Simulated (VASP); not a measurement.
# LaPb3 (Pm-3m) in VASP: a series of runs

Runs on LaPb3. Level: PBEsol. Tasks: electric field gradients.

Program: VASP 6.6.1. These are calculated values, not measurements. Logs are shortened: lines on timing, memory, paths and dates and some standing lists are left out, and cuts for length are marked.

### 1 The cell of the first run

Symmetry: Pm-3m, No. 221, cubic system. The conventional cell has a = 4.873 Å, b = 4.873 Å, c = 4.873 Å, α = 90.00°, β = 90.00°, γ = 90.00°. Within 4.5 Å of La (site symmetry m-3m) lie 12 Pb at 3.45 Å. Within 4.5 Å of Pb (site symmetry 4/mmm) lie 4 La at 3.45 Å and 8 Pb at 3.45 Å.

### 2 Electric field gradients, PBEsol (28.93 Å³/atom)

INCAR

```
SYSTEM = LaPb3
  PREC = Accurate
  ENCUT = 520
  EDIFF = 1E-8
  ISMEAR = -1
  SIGMA = 0.05
  LREAL = .FALSE.
  LASPH = .TRUE.
  NELM = 100
  ALGO = Normal
  ISIF = 2
  LWAVE = .FALSE.
  LCHARG = .FALSE.
  GGA = PS
  LEFG = .TRUE.
  NBANDS = 34
```

KPOINTS

```
regular mesh
0
G
  7 7 7
  0 0 0
```

POSCAR

```
LaPb3
1.0
    4.8730728334      0.0000000000      0.0000000000
    0.0000000000      4.8730728334      0.0000000000
    0.0000000000      0.0000000000      4.8730728334
La Pb
1 3
Direct
    0.0000000000      0.0000000000      0.0000000000
    0.0000000000      0.5000000000      0.5000000000
    0.5000000000      0.0000000000      0.5000000000
    0.5000000000      0.5000000000      0.0000000000
```

Potentials or basis: VASP PAW PBE potentials, release 64 (La, Pb_d).

Run with:

```sh
> cat potpaw_PBE.64/La/POTCAR potpaw_PBE.64/Pb_d/POTCAR > POTCAR
> mpirun -np 1 vasp_std > vasp.out
```

OUTCAR:

```text
SYSTEM = LaPb3
   PREC = Accurate
   ENCUT = 520
   EDIFF = 1E-8
   ISMEAR = -1
   LREAL = .FALSE.
   LASPH = .TRUE.
   NELM = 100
   ISIF = 2
   GGA = PS

 ion  position               nearest neighbor table
   1  0.000  0.000  0.000-   2 3.45   3 3.45   4 3.45   2 3.45   3 3.45   2 3.45   4 3.45   2 3.45
                             3 3.45   4 3.45   3 3.45   4 3.45
   2  0.000  0.500  0.500-   1 3.45   3 3.45   4 3.45   1 3.45   4 3.45   1 3.45   3 3.45   1 3.45
                             3 3.45   4 3.45   4 3.45   3 3.45
   3  0.500  0.000  0.500-   1 3.45   2 3.45   4 3.45   1 3.45   4 3.45   2 3.45   4 3.45   4 3.45
                             1 3.45   2 3.45   1 3.45   2 3.45
   4  0.500  0.500  0.000-   1 3.45   2 3.45   3 3.45   2 3.45   3 3.45   1 3.45   3 3.45   3 3.45
                             1 3.45   2 3.45   2 3.45   1 3.45

  LATTYP: Found a simple cubic cell.
 ALAT       =     4.8730728334

  Lattice vectors:

 A1 = (   4.8730728334,   0.0000000000,   0.0000000000)
 A2 = (   0.0000000000,   4.8730728334,   0.0000000000)
 A3 = (   0.0000000000,   0.0000000000,   4.8730728334)

Analysis of symmetry for initial positions (statically):
=====================================================================
 Subroutine PRICEL returns:
 Original cell was already a primitive cell.

 Routine SETGRP: Setting up the symmetry group for a
 simple cubic supercell.

 Subroutine GETGRP returns: Found 48 space group operations
 (whereof 48 operations were pure point group operations)
 out of a pool of 48 trial point group operations.

The static configuration has the point symmetry O_h .

Analysis of symmetry for dynamics (positions and initial velocities):
=====================================================================
 Subroutine PRICEL returns:
 Original cell was already a primitive cell.

 Routine SETGRP: Setting up the symmetry group for a
 simple cubic supercell.

 Subroutine GETGRP returns: Found 48 space group operations
 (whereof 48 operations were pure point group operations)
 out of a pool of 48 trial point group operations.

The dynamic configuration has the point symmetry O_h .

 Subroutine INISYM returns: Found 48 space group operations
 (whereof 48 operations are pure point group operations),
 and found     1 'primitive' translations

----------------------------------------------------------------------------------------

                                     Primitive cell

  volume of cell :     115.7201

  direct lattice vectors                    reciprocal lattice vectors
     4.873072833  0.000000000  0.000000000     0.205209328  0.000000000  0.000000000
     0.000000000  4.873072833  0.000000000     0.000000000  0.205209328  0.000000000
     0.000000000  0.000000000  4.873072833     0.000000000  0.000000000  0.205209328

  length of vectors
     4.873072833  4.873072833  4.873072833     0.205209328  0.205209328  0.205209328

  position of ions in fractional coordinates (direct lattice)
     0.000000000  0.000000000  0.000000000
     0.000000000  0.500000000  0.500000000
     0.500000000  0.000000000  0.500000000
     0.500000000  0.500000000  0.000000000

  ion indices of the primitive-cell ions
   primitive index   ion index
                 1           1
                 2           2
                 3           3
                 4           4

----------------------------------------------------------------------------------------

 KPOINTS: regular mesh

Automatic generation of k-mesh.
 Grid dimensions read from file:
 generate k-points for:    7    7    7

 Generating k-lattice:

[... 38 lines left out ...]
   k-points           NKPTS =     20   k-points in BZ     NKDIM =     20   number of bands    NBANDS=     34
   number of dos      NEDOS =    301   number of ions     NIONS =      4
   total plane-waves  NPLWV =  46656
   dimension x,y,z NGX =    36 NGY =   36 NGZ =   36
   dimension x,y,z NGXF=    72 NGYF=   72 NGZF=   72
   ions per type =               1   3
   NGX,Y,Z   is equivalent  to a cutoff of  12.28, 12.28, 12.28 a.u.
   NGXF,Y,Z  is equivalent  to a cutoff of  24.56, 24.56, 24.56 a.u.
 SYSTEM =  LaPb3
   PREC   = accura    normal or accurate (medium, high low for compatibility)
   ISTART =      0    job   : 0-new  1-cont  2-samecut
   ICHARG =      2    charge: 1-file 2-atom 10-const
   ISPIN  =      1    spin polarized calculation?
   LNONCOLLINEAR =      F non collinear calculations
   LSORBIT =      F    spin-orbit coupling
   LASPH  =      T    aspherical Exc in radial PAW
   ENCUT  =  520.0 eV  38.22 Ry    6.18 a.u.   9.06  9.06  9.06*2*pi/ulx,y,z
   NELM   =    100;   NELMIN=  2; NELMDL= -5     # of ELM steps
   EDIFF  = 0.1E-07   stopping-criterion for ELM
   LREAL  =      F    real-space projection
   EDIFFG = 0.1E-06   stopping-criterion for IOM
   NSW    =      0    number of steps for IOM
   IBRION =     -1    ionic relax: 0-MD 1-quasi-New 2-CG
   NFREE  =      0    steps in history (QN), initial steepest desc. (CG)
   ISIF   =      2    stress and relaxation
   ISYM   =      2    0-nonsym 1-usesym 2-fastsym
   POTIM  = 0.5000    time-step for ionic-motion
   TEBEG  =    0.0;   TEEND  =   0.0 temperature during run
   PSTRESS=    0.0 pullay stress
   NELECT =      53.0000    total number of electrons
   NUPDOWN=      -1.0000    fix difference up-down
   EMIN   =  10.00;   EMAX   =-10.00  energy-range for DOS
   EFERMI =   0.00;   METHOD = LEGACY
   ISMEAR =    -1;   SIGMA  =   0.05  broadening in eV -4-tet -1-fermi 0-gaus
   EFERMI_NEDOS =   21; number of points for ismear=-14 and -15
   IALGO  =     38    algorithm
   IMIX   =      4    mixing-type and parameters
     AMIX     =   0.40;   BMIX     =  1.00
     AMIX_MAG =   1.60;   BMIX_MAG =  1.00
  volume/ion in A,a.u.               =      28.93       195.23
  Fermi-wavevector in a.u.,A,eV,Ry     =   1.261916  2.384676 21.666363  1.592433
  Thomas-Fermi vector in A             =   2.395351
   LORBIT       =      0    0 simple, 1 ext, 2 COOP (PROOUT), +10 PAW based schemes
   GGA     = PS    functional components
   LHFCALC =     F    Hartree Fock is set to
   AEXX    =    0.0000 exact exchange contribution
   IVDW    =     0    specifies the selected vdW correction
   LEPSILON=     F    determine dielectric tensor
   LRPA    =     F    only Hartree local field effects (RPA)
 non-spin polarized calculation
  energy-cutoff  :      520.00
  volume of cell :      115.72
 maximum number of plane-waves:      3135
   NGX = 19   NGY = 19   NGZ = 19

 number of electron      53.0000018 magnetization

 Free energy of the ion-electron system (eV)
  ---------------------------------------------------
  ext. energy  EPLUGINS =         0.00000000
  ---------------------------------------------------
  free energy    TOTEN  =       -19.31004098 eV

  energy without entropy =      -19.29840611  energy(sigma->0) =      -19.30422355

 E-fermi :   8.4059     XC(G=0): -10.6217

 val. band max:        8.3566532114   @ k =   0.2857   0.2857   0.1429
 cond. band min:       8.5037559741   @ k =   0.4286   0.0000   0.0000
 fundamental gap:      0.1471027627
 Fermi energy:         8.4058761443

 k-point     1 :       0.0000    0.0000    0.0000
  band No.  band energies     occupation
      1     -24.5434      2.00000
      2      -8.6104      2.00000
      3      -8.6104      2.00000
      4      -8.6104      2.00000
      5      -8.5936      2.00000
      6      -8.4418      2.00000
[... 729 lines left out ...]
     33      10.3572      0.00000
     34      11.1577      0.00000

------------------------ aborting loop because EDIFF is reached ----------------------------------------

  FORCE on cell =-STRESS in cart. coord.  units (eV):
  Direction    XX          YY          ZZ          XY          YZ          ZX
  --------------------------------------------------------------------------------------
  -------------------------------------------------------------------------------------
  Total        0.1339191      0.1339191      0.1339191     -0.0000000     -0.0000000      0.0000000
  in kB        1.8541484      1.8541484      1.8541484     -0.0000000     -0.0000000      0.0000000
  external PRESSURE =       1.8541484 kB  Pullay stress =       0.0000000 kB

 VOLUME and BASIS-vectors are now :
 -----------------------------------------------------------------------------
  energy-cutoff  :      520.00
  volume of cell :      115.72
      direct lattice vectors                 reciprocal lattice vectors
     4.873072833  0.000000000  0.000000000     0.205209328  0.000000000  0.000000000
     0.000000000  4.873072833  0.000000000     0.000000000  0.205209328  0.000000000
     0.000000000  0.000000000  4.873072833     0.000000000  0.000000000  0.205209328

 POSITION                                       TOTAL-FORCE (eV/Angst)
 -----------------------------------------------------------------------------------
      0.00000      0.00000      0.00000         0.000000      0.000000      0.000000
      0.00000      2.43654      2.43654         0.000000      0.000000      0.000000
      2.43654      0.00000      2.43654         0.000000      0.000000      0.000000
      2.43654      2.43654      0.00000         0.000000      0.000000      0.000000
 -----------------------------------------------------------------------------------
    total drift:                                0.000000      0.000000      0.000000

  FREE ENERGIE OF THE ION-ELECTRON SYSTEM (eV)
  ---------------------------------------------------
  free  energy   TOTEN  =       -19.3100409844 eV

  energy  without entropy=      -19.2984061119  energy(sigma->0) =      -19.30422355

 Electric field gradients (V/A^2)
---------------------------------------------------------------------
 ion       V_xx      V_yy      V_zz      V_xy      V_xz      V_yz
---------------------------------------------------------------------
   1       0.000     0.000    -0.000     0.000    -0.000     0.000
   2     342.733  -171.367  -171.367    -0.000    -0.000     0.000
   3    -171.367   342.733  -171.367    -0.000    -0.000    -0.000
   4    -171.367  -171.367   342.733     0.000    -0.000    -0.000
---------------------------------------------------------------------

 Electric field gradients after diagonalization (V/A^2)
 (convention: |V_zz| > |V_xx| > |V_yy|)
----------------------------------------------------------------------
 ion       V_xx      V_yy      V_zz     asymmetry (V_yy - V_xx)/ V_zz
----------------------------------------------------------------------
   1       0.000     0.000    -0.000       0.013
   2    -171.367  -171.367   342.733       0.000
   3    -171.367  -171.367   342.733       0.000
   4    -171.367  -171.367   342.733       0.000
----------------------------------------------------------------------

           NMR quadrupolar parameters

 Cq : quadrupolar parameter    Cq=e*Q*V_zz/h
 eta: asymmetry parameters     (V_yy - V_xx)/ V_zz
 Q  : nuclear electric quadrupole moment in mb (millibarn)
----------------------------------------------------------------------
 ion       Cq(MHz)       eta       Q (mb)
----------------------------------------------------------------------
   1      -0.000       0.013       1.000
   2       0.829       0.000       1.000
   3       0.829       0.000       1.000
   4       0.829       0.000       1.000
----------------------------------------------------------------------
```

Wall time 1.8 min (1 thread of Intel Xeon Platinum 8488C (Sapphire Rapids), shared host); peak memory 0.25 GiB.

Results:

```
Free energy                             : -19.3100 eV
Pressure                                : 0.2 GPa
Band gap on the k mesh                  : zero (an odd number of electrons rules out a gap without spin polarisation)
Largest electric field gradient by atom : La +0.0; Pb +342.7 V/Å²
```

Electric field gradients, principal values (V/Å²):
```tsv
atom	least	middle	greatest (by size)
1 La	0.000	0.000	0.000
2 Pb	-171.367	-171.367	342.733
3 Pb	-171.367	-171.367	342.733
4 Pb	-171.367	-171.367	342.733
```

Caveat: without QUAD_EFG the Cq values of the log hold for a quadrupole moment of 1 mb, not for the nuclei; the PAW data sets were made with another functional, which shifts forces and pressure a little; spin-orbit coupling is left out, which moves the levels of the heavy elements.

(Part 1 of 2 ends here.)
